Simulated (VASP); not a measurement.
# CdS (P6_3mc) in VASP: further runs, part 2 of 2

VASP 6.6.1.

## Step 3: Single point, revPBE+D3(BJ)

This run uses another cell than the first one, of 24.86 Å³/atom.

File INCAR:

```
PREC = Accurate ; ENCUT = 520
EDIFF = 1E-6 ; ISMEAR = 0
SIGMA = 0.01 ; LREAL = False
LASPH = True ; NELM = 80
ALGO = Normal ; ISIF = 2
LWAVE = False ; LCHARG = False
GGA = RE ; IVDW = 12
NBANDS = 26
```

File KPOINTS:

```
Automatic mesh
0
Gamma
  12 12 4
```

File POSCAR:

```
CdS
1.0
    4.1294960500      0.0000000000      0.0000000000
   -2.0647480250      3.5762484842      0.0000000000
    0.0000000000      0.0000000000      6.7327350851
Cd S
2 2
Direct
    0.3333333333      0.6666666667     -0.0003998758
    0.6666666667      0.3333333333      0.4996001242
    0.3333333333      0.6666666667      0.3753998758
    0.6666666667      0.3333333333      0.8753998758
```

Potentials or basis: VASP PAW PBE potentials, release 64 (Cd, S).

On the command line:

```bash
$ cat potpaw_PBE.64/Cd/POTCAR potpaw_PBE.64/S/POTCAR > POTCAR
$ mpirun -np 1 vasp_std > vasp.out
```

OUTCAR:

```text
PREC = Accurate
   ENCUT = 520
   EDIFF = 1E-6
   ISMEAR = 0
   LREAL = False
   LASPH = True
   NELM = 80
   ISIF = 2
   GGA = RE
   IVDW = 12
 IVDW          = 12

 ion  position               nearest neighbor table
   1  0.333  0.667  1.000-   4 2.53   4 2.53   4 2.53   3 2.53
   2  0.667  0.333  0.500-   3 2.53   3 2.53   3 2.53   4 2.53
   3  0.333  0.667  0.375-   2 2.53   2 2.53   2 2.53   1 2.53
   4  0.667  0.333  0.875-   1 2.53   1 2.53   1 2.53   2 2.53

  LATTYP: Found a hexagonal cell.
 ALAT       =     4.1294960500
 C/A-ratio  =     1.6304011443

  Lattice vectors:

 A1 = (   4.1294960500,   0.0000000000,   0.0000000000)
 A2 = (  -2.0647480250,   3.5762484842,   0.0000000000)
 A3 = (   0.0000000000,   0.0000000000,   6.7327350851)

Analysis of symmetry for initial positions (statically):
=====================================================================
 Subroutine PRICEL returns:
 Original cell was already a primitive cell.

 Routine SETGRP: Setting up the symmetry group for a
 hexagonal supercell.

 Subroutine GETGRP returns: Found 12 space group operations
 (whereof  6 operations were pure point group operations)
 out of a pool of 24 trial point group operations.

The static configuration has the point symmetry C_3v.
 The point group associated with its full space group is C_6v.

Analysis of symmetry for dynamics (positions and initial velocities):
=====================================================================
 Subroutine PRICEL returns:
 Original cell was already a primitive cell.

 Routine SETGRP: Setting up the symmetry group for a
 hexagonal supercell.

 Subroutine GETGRP returns: Found 12 space group operations
 (whereof  6 operations were pure point group operations)
 out of a pool of 24 trial point group operations.

The dynamic configuration has the point symmetry C_3v.
[... 121 lines left out ...]
   IALGO  =     38    algorithm
   IMIX   =      4    mixing-type and parameters
     AMIX     =   0.40;   BMIX     =  1.00
     AMIX_MAG =   1.60;   BMIX_MAG =  1.00
  volume/ion in A,a.u.               =      24.86       167.75
  Fermi-wavevector in a.u.,A,eV,Ry     =   1.166819  2.204969 18.523884  1.361467
  Thomas-Fermi vector in A             =   2.303327
   LORBIT       =      0    0 simple, 1 ext, 2 COOP (PROOUT), +10 PAW based schemes
   GGA     = RE    functional components
   LHFCALC =     F    Hartree Fock is set to
   AEXX    =    0.0000 exact exchange contribution
   IVDW    =    12    specifies the selected vdW correction
   LEPSILON=     F    determine dielectric tensor
   LRPA    =     F    only Hartree local field effects (RPA)
 non-spin polarized calculation
 Gauss-broadening in eV      SIGMA  =   0.01
  energy-cutoff  :      520.00
  volume of cell :       99.43
 maximum number of plane-waves:      2731
 NGX is ok and might be reduce to    32
   NGX = 15   NGY = 15   NGZ = 25

 number of electron      35.9999994 magnetization

 Free energy of the ion-electron system (eV)
  ---------------------------------------------------
  ext. energy  EPLUGINS =         0.00000000
  ---------------------------------------------------
  free energy    TOTEN  =       -11.07460264 eV

  energy without entropy =      -11.07460264  energy(sigma->0) =      -11.07460264

 E-fermi :   1.4694     XC(G=0):  -8.9504

 val. band max:        1.3850022240   @ k =   0.0000   0.0000   0.0000
 cond. band min:       2.7423923961   @ k =   0.0000   0.0000   0.0000
 fundamental gap:      1.3573901721
 Fermi energy:         1.4694485658

 k-point     1 :       0.0000    0.0000    0.0000
  band No.  band energies     occupation
      1     -10.9608      2.00000
      2     -10.5387      2.00000
      3      -6.3188      2.00000
      4      -6.3089      2.00000
      5      -6.3089      2.00000
      6      -6.2241      2.00000
[... 685 lines left out ...]
     25       9.3956      0.00000
     26      10.5453      0.00000

 [... further k-points ...]

------------------------ aborting loop because EDIFF is reached ----------------------------------------

 Edisp (eV)   -2.35985

 E8    (eV) :    -1.6000

  FORCE on cell =-STRESS in cart. coord.  units (eV):
  Direction    XX          YY          ZZ          XY          YZ          ZX
  --------------------------------------------------------------------------------------
  -------------------------------------------------------------------------------------
  Total       0.22155     0.22155     0.22401     0.00000     0.00000     0.00000
  in kB       3.57004     3.57004     3.60968     0.00000     0.00000     0.00000
  external pressure =        3.58 kB  Pullay stress =        0.00 kB

 VOLUME and BASIS-vectors are now :
 -----------------------------------------------------------------------------
  energy-cutoff  :      520.00
  volume of cell :       99.43
      direct lattice vectors                 reciprocal lattice vectors
     4.129496050  0.000000000  0.000000000     0.242160299  0.139811314  0.000000000
    -2.064748025  3.576248484  0.000000000     0.000000000  0.279622628  0.000000000
     0.000000000  0.000000000  6.732735085     0.000000000  0.000000000  0.148528048

 POSITION                                       TOTAL-FORCE (eV/Angst)
 -----------------------------------------------------------------------------------
     -0.00000      2.38417      6.73004        -0.000000      0.000000     -0.003085
      2.06475      1.19208      3.36368         0.000000     -0.000000     -0.003085
     -0.00000      2.38417      2.52747        -0.000000     -0.000000      0.003085
      2.06475      1.19208      5.89384         0.000000     -0.000000      0.003085
 -----------------------------------------------------------------------------------
    total drift:                               -0.000000     -0.000000     -0.001015

  FREE ENERGIE OF THE ION-ELECTRON SYSTEM (eV)
  ---------------------------------------------------
  free  energy   TOTEN  =       -13.4344561635 eV

  energy  without entropy=      -13.4344561635  energy(sigma->0) =      -13.43445616
```

It took 95 s on 1 thread of Intel Xeon Platinum 8488C (Sapphire Rapids), shared host; peak memory 0.29 GiB.

What came out:

```
Free energy                : -13.4345 eV
Pressure                   : 0.4 GPa
Largest force              : 0.003 eV/Å
Band gap on the k mesh     : 1.36 eV
Dispersion energy per atom : -0.590 eV
```

Forces in eV/Å, atoms in the order of the input:
```
Cd   0.000  0.000 -0.003
Cd   0.000  0.000 -0.003
S    0.000  0.000  0.003
S    0.000  0.000  0.003
```

Caveat: the PAW data sets were made with another functional, which shifts forces and pressure a little.

## Step 4: Single point, PBE+D3(BJ)

This run uses another cell than the first one, of 25.08 Å³/atom.

File INCAR:

```
PREC     = Accurate       # precision mode
ENCUT    = 520            # plane-wave cutoff, eV
EDIFF    = 1E-7           # SCF threshold, eV
ISMEAR   = 0              # smearing method
SIGMA    = 0.01           # smearing width, eV
LREAL    = F              # projectors in reciprocal space
LASPH    = T              # aspherical terms in the spheres
NELM     = 60             # most SCF steps
ALGO     = Normal         # electronic algorithm
ISIF     = 2              # what is computed and relaxed
LWAVE    = F              # write WAVECAR
LCHARG   = T              # write CHGCAR
GGA      = PE             # functional
IVDW     = 12             # dispersion correction
LELF     = T              # ELF
LVHAR    = T            
NBANDS   = 26             # bands
```

File KPOINTS:

```
regular mesh
0
Gamma
  12 12 4
```

File POSCAR:

```
CdS
1.0
    4.1419938460      0.0000000000      0.0000000000
   -2.0709969230      3.5870718930      0.0000000000
    0.0000000000      0.0000000000      6.7523975465
Cd S
2 2
Direct
    0.3333333333      0.6666666667     -0.0004588230
    0.6666666667      0.3333333333      0.4995411770
    0.3333333333      0.6666666667      0.3754588230
    0.6666666667      0.3333333333      0.8754588230
```

On the command line:

```bash
$ cat potpaw_PBE.64/Cd/POTCAR potpaw_PBE.64/S/POTCAR > POTCAR
$ mpirun -np 1 vasp_std > vasp.out
```

Wall time 2 min (1 thread of Intel Xeon Platinum 8488C (Sapphire Rapids), shared host); peak memory 0.29 GiB.

Results (log left out):

```yaml
Free_energy: -13.4778 eV
Pressure: 0.3 GPa
Band_gap_on_the_k_mesh: 1.20 eV
Dispersion_energy_per_atom: -0.303 eV
```

Forces in eV/Å, atoms in the order of the input:
```
Cd   0.000  0.000 -0.002
Cd   0.000  0.000 -0.002
S    0.000  0.000  0.002
S    0.000  0.000  0.002
```

Levels at points of the mesh, in eV from the valence-band top:
| k point | band 15 | band 16 | band 17 | band 18 | band 19 | band 20 | band 21 | band 22 |
| --- | --- | --- | --- | --- | --- | --- | --- | --- |
| (0.00, 0.00, 0.00) | -0.74 | -0.05 | 0.00 | 0.00 | 1.20 | 2.80 | 6.49 | 6.49 |
| (0.50, 0.00, 0.00) | -2.62 | -1.85 | -1.28 | -0.74 | 3.71 | 3.89 | 5.10 | 6.37 |
| (0.00, 0.00, 0.50) | -0.39 | -0.39 | -0.39 | -0.39 | 2.85 | 2.85 | 6.18 | 6.18 |
| (0.50, 0.00, 0.50) | -1.33 | -1.33 | -1.32 | -1.32 | 3.48 | 3.48 | 5.38 | 5.38 |

## Step 5: Summary

| level | cell | gap on the mesh (eV) | pressure (GPa) |
| --- | --- | --- | --- |
| PBEsol | a = 4.123, b = 4.123, c = 6.712 Å, angles 90.0, 90.0, 120.0°, 4 atoms, atomic positions A | 1.10 | 0.4 |
| revPBE+D3(BJ) | a = 4.129, b = 4.129, c = 6.733 Å, angles 90.0, 90.0, 120.0°, 4 atoms, atomic positions B | 1.36 | 0.4 |
| PBE+D3(BJ) | a = 4.142, b = 4.142, c = 6.752 Å, angles 90.0, 90.0, 120.0°, 4 atoms, atomic positions C | 1.20 | 0.3 |

Alike in all rows: task single point; potentials or basis VASP PAW PBE potentials, release 64 (Cd, S); no spin polarisation; k mesh 12 × 12 × 4; cutoff (eV) 520; smearing gaussian 0.01 eV.

Caveats: the PAW data sets were made with another functional, which shifts forces and pressure a little (at least some runs).

Absolute energies hang on the potentials; compare differences alone.

## Step 6: How close it comes

Step 2. Measured gap of CdS: 2.5809 eV (quoted in “Isotope dependence of band-gap energy”, 2008, arxiv:0807.2152). This calculation gives 1.10 eV (-1.49 eV). So large a miss can be the level of theory's own, or it may mean another phase, state or a wrong row. Spin-orbit coupling on Cd is left out. The value is that of PBEsol on a finite k mesh, which can miss the band edges, without temperature or zero-point motion. Semilocal functionals fall short of measured gaps as a rule.

Step 3. Measured gap of CdS: 2.5809 eV (quoted in “Isotope dependence of band-gap energy”, 2008, arxiv:0807.2152). This calculation gives 1.36 eV (-1.22 eV). Spin-orbit coupling on Cd is left out. The value is that of revPBE+D3(BJ) on a finite k mesh, which can miss the band edges, without temperature or zero-point motion. Semilocal functionals fall short of measured gaps as a rule.

Step 4. Measured gap of CdS: 2.5809 eV (quoted in “Isotope dependence of band-gap energy”, 2008, arxiv:0807.2152). This calculation gives 1.20 eV (-1.38 eV). So large a miss can be the level of theory's own, or it may mean another phase, state or a wrong row. Spin-orbit coupling on Cd is left out. The value is that of PBE+D3(BJ) on a finite k mesh, which can miss the band edges, without temperature or zero-point motion. Semilocal functionals fall short of measured gaps as a rule.
